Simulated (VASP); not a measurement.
# Cu2O (Pn-3m): band edges, masses and strain, part 6 of 8

Aim: the gap of Cu2O, the masses at its band edges and their response to strain. The start is a cell from a database of measured crystal structures.

VASP 6.6.1, plane waves and PAW; the level of theory is named at each step.

So far, least gap on mesh and path (eV): step 3 (bands on a dense mesh) 0.491; step 6 (k-mesh 6×6×6, points per path segment 16) 0.491; step 8 (k-mesh 6×6×6, points per path segment 16, strain hydrostatic …) 0.525.

The database entry behind the starting cell differs from later determinations by our own check (0.1 to 0.3 % short, probably kX units), so it need not match the best structure at ambient conditions.

## 10. Bands of the strained cell, strain hydrostatic 0.5 %

Level of this step: PBEsol; plane waves and PAW (Cu, O) (VASP).

INCAR reads:

```
SYSTEM = Cu2O
PREC = Accurate
ENCUT = 520
EDIFF = 1E-06
NELM = 100
ISMEAR = 0
SIGMA = 0.02
LREAL = .FALSE.
ALGO = Normal
GGA = PS
NBANDS = 44
LORBIT = 11
LWAVE = .FALSE.
LCHARG = .FALSE.
KPAR = 4
ISIF = 2
```

POSCAR reads:

```
Cu2O
1.0
    4.2813000000      0.0000000000      0.0000000000
    0.0000000000      4.2813000000      0.0000000000
    0.0000000000      0.0000000000      4.2813000000
Cu O
4 2
Direct
    0.2500000000      0.2500000000      0.2500000000
    0.2500000000      0.7500000000      0.7500000000
    0.7500000000      0.7500000000      0.2500000000
    0.7500000000      0.2500000000      0.7500000000
    0.0000000000      0.0000000000      0.0000000000
    0.5000000000      0.5000000000      0.5000000000
```

KPOINTS reads:

```
Automatic mesh
0
Gamma
6 6 6
0 0 0
```

KPOINTS_OPT reads:

```
Line mode
16
Line-mode
Reciprocal
  0.00000000   0.00000000   0.00000000 GAMMA
  0.00000000   0.50000000   0.00000000 X

  0.00000000   0.50000000   0.00000000 X
  0.50000000   0.50000000   0.00000000 M

  0.50000000   0.50000000   0.00000000 M
  0.00000000   0.00000000   0.00000000 GAMMA

  0.00000000   0.00000000   0.00000000 GAMMA
  0.50000000   0.50000000   0.50000000 R

  0.50000000   0.50000000   0.50000000 R
  0.00000000   0.50000000   0.00000000 X

  0.50000000   0.50000000   0.00000000 M
  0.50000000   0.50000000   0.50000000 R
```

The projector-augmented-wave data sets are Cu and O (PBE family, release 64).

Launch:

```bash
> mpirun -np 4 vasp_std
```

Log:

```text
[... set-up lines as in an earlier step ...]
 entering main loop
       N       E                     dE             d eps       ncg     rms          rms(c)
DAV:   1     0.555587531332E+03    0.55559E+03   -0.23915E+04  1784   0.201E+03
DAV:   2     0.649324228246E+02   -0.49066E+03   -0.45149E+03  1776   0.411E+02
DAV:   3    -0.301722117836E+02   -0.95105E+02   -0.88290E+02  1888   0.190E+02
DAV:   4    -0.360964651378E+02   -0.59243E+01   -0.58390E+01  2420   0.563E+01
[...]
DAV:  12    -0.299090881704E+02    0.67356E-04   -0.26191E-04  2456   0.172E-01    0.165E-02
DAV:  13    -0.299090885877E+02   -0.41732E-06   -0.55972E-05  2448   0.949E-02    0.643E-03
DAV:  14    -0.299090882990E+02    0.28869E-06   -0.47074E-06  1892   0.322E-02
   1 F= -.29909088E+02 E0= -.29909088E+02  d E =-.560733E-30
 Start KPOINTS_OPT (optional k-point list driver)
k-point batch [1-20\96]
       N       E                     dE             ncg
DAV:   1     0.117465381400E+05   -0.30452E+04     1776
DAV:   2     0.227330751056E+04   -0.94732E+04     1768
DAV:   3     0.486974726437E+03   -0.17863E+04     1900
DAV:   4     0.375624891678E+03   -0.11135E+03     2332
[...]
DAV:   8     0.374018706341E+03   -0.55860E-04     2044
DAV:   9     0.374018703500E+03   -0.28402E-05     1588
DAV:  10     0.374018703163E+03   -0.33738E-06     1240
[...]
k-point batch [81-96\96]
       N       E                     dE             ncg
DAV:   1     0.143369150677E+05   -0.20934E+05     1424
DAV:   2     0.677870697810E+04   -0.75582E+04     1416
DAV:   3     0.534287147601E+04   -0.14358E+04     1536
DAV:   4     0.526229567965E+04   -0.80576E+02     1808
[...]
DAV:   8     0.526096439988E+04   -0.68623E-04     1576
DAV:   9     0.526096439608E+04   -0.38033E-05     1320
DAV:  10     0.526096439571E+04   -0.36592E-06      980
```

Wall time 32 s (4 MPI ranks of AMD EPYC 9R45, shared host); peak memory 0.88 GiB; 2.1 min of CPU time.

Parts of OUTCAR (step 10):

```text
  Total       -1.9655990     -1.9655990     -1.9655990      0.0000000      0.0000000     -0.0000000
  in kB      -40.1308654    -40.1308654    -40.1308654      0.0000000      0.0000000     -0.0000000
  external PRESSURE =     -40.1308654 kB  Pullay stress =       0.0000000 kB

 POSITION                                       TOTAL-FORCE (eV/Angst)
 -----------------------------------------------------------------------------------
      1.07032      1.07032      1.07032        -0.000000     -0.000000      0.000000
      1.07032      3.21097      3.21097         0.000000     -0.000000     -0.000000
      3.21097      3.21097      1.07032        -0.000000      0.000000      0.000000
      3.21097      1.07032      3.21097         0.000000     -0.000000     -0.000000
      0.00000      0.00000      0.00000         0.000000      0.000000      0.000000
      2.14065      2.14065      2.14065         0.000000      0.000000      0.000000
 -----------------------------------------------------------------------------------
    total drift:                               -0.000000      0.000000      0.000000

  FREE ENERGIE OF THE ION-ELECTRON SYSTEM (eV)
  ---------------------------------------------------
  free  energy   TOTEN  =       -29.9090882990 eV

  energy  without entropy=      -29.9090882990  energy(sigma->0) =      -29.90908830

[... 2 parts as in an earlier step ...]

[... 1 further part left out ...]
[key lines of the parts left out:]
E-fermi :   4.5987
```

The electronic bands at the labelled points (eV, zero at the valence-band top; v1 is the highest filled band, c1 the lowest empty one):

```
          point     v4     v3     v2     v1    c1    c2    c3    c4
              Γ  -1.53   0.00   0.00   0.00  0.46  1.23  1.23  7.81
0.47 of the way  -1.53  -1.24  -0.13  -0.13  0.92  2.03  2.49  7.12
              X  -1.16  -1.16  -0.39  -0.39  2.19  2.19  4.19  4.19
0.53 of the way  -1.21  -1.21  -0.55  -0.55  2.15  2.15  3.84  3.84
              M  -1.18  -1.18  -0.65  -0.65  1.85  1.85  3.79  3.79
0.47 of the way  -1.41  -1.25  -0.58  -0.31  1.49  2.52  3.22  5.09
              Γ  -1.53   0.00   0.00   0.00  0.46  1.23  1.23  7.81
0.47 of the way  -1.50  -0.84  -0.84  -0.41  1.66  3.06  3.06  4.72
              R  -1.01  -0.56  -0.56  -0.56  2.42  2.42  2.42  4.80
0.53 of the way  -1.29  -1.08  -0.67  -0.55  2.25  2.76  3.13  4.39
              X  -1.16  -1.16  -0.39  -0.39  2.19  2.19  4.19  4.19
      jump to M  -1.18  -1.18  -0.65  -0.65  1.85  1.85  3.79  3.79
0.47 of the way  -0.96  -0.96  -0.85  -0.59  1.69  3.28  3.33  3.33
              R  -1.01  -0.56  -0.56  -0.56  2.42  2.42  2.42  4.80
```

Of the projections kept (Cu, O), the largest for each band there; the rest of the weight can lie on other orbitals:

```
point       v4       v3       v2       v1       c1       c2       c3       c4
    Γ  Cu 1.00  Cu 0.86  Cu 0.86  Cu 0.86  Cu 0.87  Cu 1.00  Cu 1.00  Cu 0.63
    X  Cu 0.84  Cu 0.84  Cu 0.87  Cu 0.87  Cu 0.64  Cu 0.64  Cu 1.00  Cu 1.00
    M  Cu 0.84  Cu 0.84  Cu 0.87  Cu 0.87  Cu 0.88  Cu 0.88  Cu 0.51  Cu 0.51
    Γ  Cu 1.00  Cu 0.86  Cu 0.86  Cu 0.86  Cu 0.87  Cu 1.00  Cu 1.00  Cu 0.63
    R  Cu 0.97  Cu 0.92  Cu 0.92  Cu 0.92  Cu 0.54  Cu 0.54  Cu 0.54  Cu 0.63
    X  Cu 0.84  Cu 0.84  Cu 0.87  Cu 0.87  Cu 0.64  Cu 0.64  Cu 1.00  Cu 1.00
```

For the least gap on mesh and path, step 6 gave 0.491 eV; this run, with strain hydrostatic 0.5 %, gives 0.457 eV.

## 11. Strained cell, atoms relaxed, strain along x -0.5 %

INCAR: that of step 10 with these lines changed.

```diff
@@ -10,3 +10,3 @@
 GGA = PS
-NBANDS = 44
+NBANDS = 34
 LORBIT = 11
@@ -15,2 +15,5 @@
 KPAR = 4
+IBRION = 2
+NSW = 30
 ISIF = 2
+EDIFFG = -0.003
```

POSCAR: that of step 10 with these lines changed.

```diff
@@ -2,5 +2,5 @@
 1.0
-    4.2813000000      0.0000000000      0.0000000000
-    0.0000000000      4.2813000000      0.0000000000
-    0.0000000000      0.0000000000      4.2813000000
+    4.2387000000      0.0000000000      0.0000000000
+    0.0000000000      4.2600000000      0.0000000000
+    0.0000000000      0.0000000000      4.2600000000
 Cu O
```

KPOINTS is that of step 10.

Launch:

```bash
> mpirun -np 4 vasp_std
```

Log:

```text
[... set-up lines as in an earlier step ...]
 entering main loop
       N       E                     dE             d eps       ncg     rms          rms(c)
DAV:   1     0.528172574187E+03    0.52817E+03   -0.25456E+04  2720   0.260E+03
DAV:   2     0.559574362136E+02   -0.47222E+03   -0.45764E+03  2736   0.471E+02
DAV:   3    -0.302171903685E+02   -0.86175E+02   -0.83044E+02  3746   0.224E+02
DAV:   4    -0.361760408143E+02   -0.59589E+01   -0.58522E+01  4160   0.649E+01
[...]
DAV:  13    -0.299361453940E+02    0.22652E-05   -0.21882E-04  3608   0.235E-01    0.160E-02
DAV:  14    -0.299361414568E+02    0.39371E-05   -0.24466E-05  3646   0.108E-01    0.421E-03
DAV:  15    -0.299361412044E+02    0.25240E-06   -0.82038E-07  1576   0.169E-02
   1 F= -.29936141E+02 E0= -.29936141E+02  d E =-.299361E+02
[...]
reached required accuracy - stopping structural energy minimisation
```

The job ended after 15 s (4 MPI ranks; peak memory 0.81 GiB).

From OUTCAR (step 11):

```text
  Total       -0.8439983     -0.8894057     -0.8894057      0.0000000     -0.0000000      0.0000000
  in kB      -17.5792472    -18.5250174    -18.5250174      0.0000000     -0.0000000      0.0000000
  external PRESSURE =     -18.2097607 kB  Pullay stress =       0.0000000 kB

 POSITION                                       TOTAL-FORCE (eV/Angst)
 -----------------------------------------------------------------------------------
      1.05967      1.06500      1.06500         0.000000     -0.000000      0.000000
      1.05967      3.19500      3.19500         0.000000      0.000000     -0.000000
      3.17902      3.19500      1.06500        -0.000000     -0.000000     -0.000000
      3.17902      1.06500      3.19500        -0.000000      0.000000     -0.000000
      0.00000      0.00000      0.00000        -0.000000      0.000000     -0.000000
      2.11935      2.13000      2.13000        -0.000000      0.000000     -0.000000
 -----------------------------------------------------------------------------------
    total drift:                               -0.000000      0.000000      0.000000

  FREE ENERGIE OF THE ION-ELECTRON SYSTEM (eV)
  ---------------------------------------------------
  free  energy   TOTEN  =       -29.9361412044 eV

  energy  without entropy=      -29.9361412044  energy(sigma->0) =      -29.93614120

[... 1 part as in an earlier step ...]

[... 3 further parts left out ...]
[key lines of the parts left out:]
E-fermi :   4.7932
```

The run keeps the 16 symmetry operations of its start, so it cannot find a distortion of lower symmetry.

The forces vanish from the start, and no atom moves.

## 12. Bands of the strained cell, strain along x -0.5 %

INCAR: that of step 11 with these lines changed.

```diff
@@ -10,3 +10,3 @@
 GGA = PS
-NBANDS = 34
+NBANDS = 44
 LORBIT = 11
@@ -15,5 +15,2 @@
 KPAR = 4
-IBRION = 2
-NSW = 30
 ISIF = 2
-EDIFFG = -0.003
```

POSCAR is that of step 11.

KPOINTS is that of step 11.

KPOINTS_OPT reads:

```
Line mode
16
Line-mode
Reciprocal
  0.00000000   0.00000000   0.00000000 GAMMA
  0.00000000   0.00000000   0.50000000 X

  0.00000000   0.00000000   0.50000000 X
  0.00000000   0.50000000   0.50000000 M

  0.00000000   0.50000000   0.50000000 M
  0.00000000   0.00000000   0.00000000 GAMMA

  0.00000000   0.00000000   0.00000000 GAMMA
  0.50000000   0.00000000   0.00000000 Z

  0.50000000   0.00000000   0.00000000 Z
  0.50000000   0.00000000   0.50000000 R

  0.50000000   0.00000000   0.50000000 R
  0.50000000   0.50000000   0.50000000 A

  0.50000000   0.50000000   0.50000000 A
  0.50000000   0.00000000   0.00000000 Z

  0.00000000   0.00000000   0.50000000 X
  0.50000000   0.00000000   0.50000000 R

  0.00000000   0.50000000   0.50000000 M
  0.50000000   0.50000000   0.50000000 A
```

Launch:

```bash
> mpirun -np 4 vasp_std
```

Log:

```text
[... set-up lines as in an earlier step ...]
 entering main loop
       N       E                     dE             d eps       ncg     rms          rms(c)
DAV:   1     0.556978834702E+03    0.55698E+03   -0.23540E+04  3556   0.201E+03
DAV:   2     0.648592699996E+02   -0.49212E+03   -0.45245E+03  3528   0.413E+02
DAV:   3    -0.303776113395E+02   -0.95237E+02   -0.88664E+02  3792   0.191E+02
DAV:   4    -0.361728802331E+02   -0.57953E+01   -0.57134E+01  4784   0.569E+01
[...]
DAV:  12    -0.299361408182E+02    0.60647E-04   -0.23180E-04  4904   0.164E-01    0.147E-02
DAV:  13    -0.299361415664E+02   -0.74821E-06   -0.48347E-05  5012   0.847E-02    0.605E-03
DAV:  14    -0.299361413605E+02    0.20591E-06   -0.39730E-06  3308   0.290E-02
   1 F= -.29936141E+02 E0= -.29936141E+02  d E =-.551540E-29
 Start KPOINTS_OPT (optional k-point list driver)
k-point batch [1-40\144]
       N       E                     dE             ncg
DAV:   1     0.240468770028E+05   -0.21746E+05     3544
DAV:   2     0.499048538169E+04   -0.19056E+05     3520
DAV:   3     0.126563080884E+04   -0.37249E+04     3764
DAV:   4     0.103122598243E+04   -0.23440E+03     4516
[...]
DAV:   8     0.102765216405E+04   -0.14744E-03     3972
DAV:   9     0.102765215613E+04   -0.79143E-05     3188
DAV:  10     0.102765215527E+04   -0.86165E-06     2424
[...]
k-point batch [121-144\144]
       N       E                     dE             ncg
DAV:   1     0.357770046464E+05   -0.29367E+05     2156
DAV:   2     0.243136005828E+05   -0.11463E+05     2112
DAV:   3     0.220885045362E+05   -0.22251E+04     2264
DAV:   4     0.219581111593E+05   -0.13039E+03     2716
[...]
DAV:   8     0.219562629345E+05   -0.69364E-04     2344
DAV:   9     0.219562629311E+05   -0.34169E-05     1888
DAV:  10     0.219562629307E+05   -0.44031E-06     1364
```

Elapsed: 53 s, on 4 MPI ranks; peak memory 1.1 GiB.

From OUTCAR (step 12):

```text
  Total       -0.7879182     -0.8333357     -0.8333357      0.0000000      0.0000000      0.0000000
  in kB      -16.4111820    -17.3571600    -17.3571600      0.0000000      0.0000000      0.0000000
  external PRESSURE =     -17.0418340 kB  Pullay stress =       0.0000000 kB

 POSITION                                       TOTAL-FORCE (eV/Angst)
 -----------------------------------------------------------------------------------
      1.05967      1.06500      1.06500        -0.000000      0.000000     -0.000000
      1.05967      3.19500      3.19500        -0.000000     -0.000000     -0.000000
      3.17902      3.19500      1.06500         0.000000     -0.000000      0.000000
      3.17902      1.06500      3.19500         0.000000      0.000000      0.000000
      0.00000      0.00000      0.00000         0.000000      0.000000     -0.000000
      2.11935      2.13000      2.13000         0.000000      0.000000      0.000000
 -----------------------------------------------------------------------------------
    total drift:                               -0.000000      0.000000      0.000000

  FREE ENERGIE OF THE ION-ELECTRON SYSTEM (eV)
  ---------------------------------------------------
  free  energy   TOTEN  =       -29.9361413605 eV

  energy  without entropy=      -29.9361413605  energy(sigma->0) =      -29.93614136

[... 1 part as in an earlier step ...]

[... 2 further parts left out ...]
[key lines of the parts left out:]
E-fermi :   4.8260
```

The run ends at a pressure of -1.70 GPa.

## 13. Strained cell, atoms relaxed, strain along x 0.5 %

INCAR: that of step 12 with these lines changed.

```diff
@@ -10,3 +10,3 @@
 GGA = PS
-NBANDS = 44
+NBANDS = 34
 LORBIT = 11
@@ -15,2 +15,5 @@
 KPAR = 4
+IBRION = 2
+NSW = 30
 ISIF = 2
+EDIFFG = -0.003
```

POSCAR: that of step 12 with these lines changed.

```diff
@@ -2,3 +2,3 @@
 1.0
-    4.2387000000      0.0000000000      0.0000000000
+    4.2813000000      0.0000000000      0.0000000000
     0.0000000000      4.2600000000      0.0000000000
```

KPOINTS is that of step 12.

Launch:

```bash
> mpirun -np 4 vasp_std
```

Log:

```text
[... set-up lines as in an earlier step ...]
 entering main loop
       N       E                     dE             d eps       ncg     rms          rms(c)
DAV:   1     0.528560821478E+03    0.52856E+03   -0.25495E+04  2720   0.258E+03
DAV:   2     0.549070565576E+02   -0.47365E+03   -0.46011E+03  2744   0.471E+02
DAV:   3    -0.304958539498E+02   -0.85403E+02   -0.82247E+02  3794   0.223E+02
DAV:   4    -0.361525277928E+02   -0.56567E+01   -0.55688E+01  4138   0.642E+01
[...]
DAV:  13    -0.299254539042E+02    0.32880E-05   -0.22196E-04  3606   0.233E-01    0.155E-02
DAV:  14    -0.299254501528E+02    0.37515E-05   -0.23823E-05  3672   0.107E-01    0.450E-03
DAV:  15    -0.299254498587E+02    0.29404E-06   -0.85332E-07  1570   0.175E-02
   1 F= -.29925450E+02 E0= -.29925450E+02  d E =-.299254E+02
[...]
reached required accuracy - stopping structural energy minimisation
```

It took 15 s on 4 MPI ranks; peak memory 0.82 GiB; 60 s of CPU time.

OUTCAR, selected parts (step 13):

```text
  Total       -1.4899724     -1.4426555     -1.4426555     -0.0000000      0.0000000      0.0000000
  in kB      -30.7251450    -29.7494096    -29.7494096     -0.0000000      0.0000000      0.0000000
  external PRESSURE =     -30.0746547 kB  Pullay stress =       0.0000000 kB

 POSITION                                       TOTAL-FORCE (eV/Angst)
 -----------------------------------------------------------------------------------
      1.07032      1.06500      1.06500        -0.000000      0.000000     -0.000000
      1.07032      3.19500      3.19500         0.000000     -0.000000      0.000000
      3.21097      3.19500      1.06500         0.000000      0.000000      0.000000
      3.21097      1.06500      3.19500        -0.000000      0.000000      0.000000
      0.00000      0.00000      0.00000         0.000000     -0.000000      0.000000
      2.14065      2.13000      2.13000         0.000000     -0.000000      0.000000
 -----------------------------------------------------------------------------------
    total drift:                               -0.000000      0.000000      0.000000

  FREE ENERGIE OF THE ION-ELECTRON SYSTEM (eV)
  ---------------------------------------------------
  free  energy   TOTEN  =       -29.9254498587 eV

  energy  without entropy=      -29.9254498587  energy(sigma->0) =      -29.92544986

[... 2 parts as in an earlier step ...]

[... 2 further parts left out ...]
[key lines of the parts left out:]
E-fermi :   4.6432
```

The forces vanish from the start, and no atom moves.

[end of part 6 of 8]

[Lines on the potential files, build, host, timing and source positions are cut from VASP's logs without a mark.]

[Logs are printed without paths, hosts, clocks, repeated set-up lines and the standing remarks that a program may print on its own settings, such as how far it seeks lower states.]

[Hosts, paths, dates, database ids (printed as entryN), source tags and the programs' standing remarks are cut or masked in the printed files.]

[In band tables of VASP the shares of atoms and orbitals are scaled to a sum of 1 inside the atoms' spheres.]

[Gaps and slopes under strain along one axis are those of the sampled path and mesh points; where strain splits equal valleys, another of them can be the edge.]
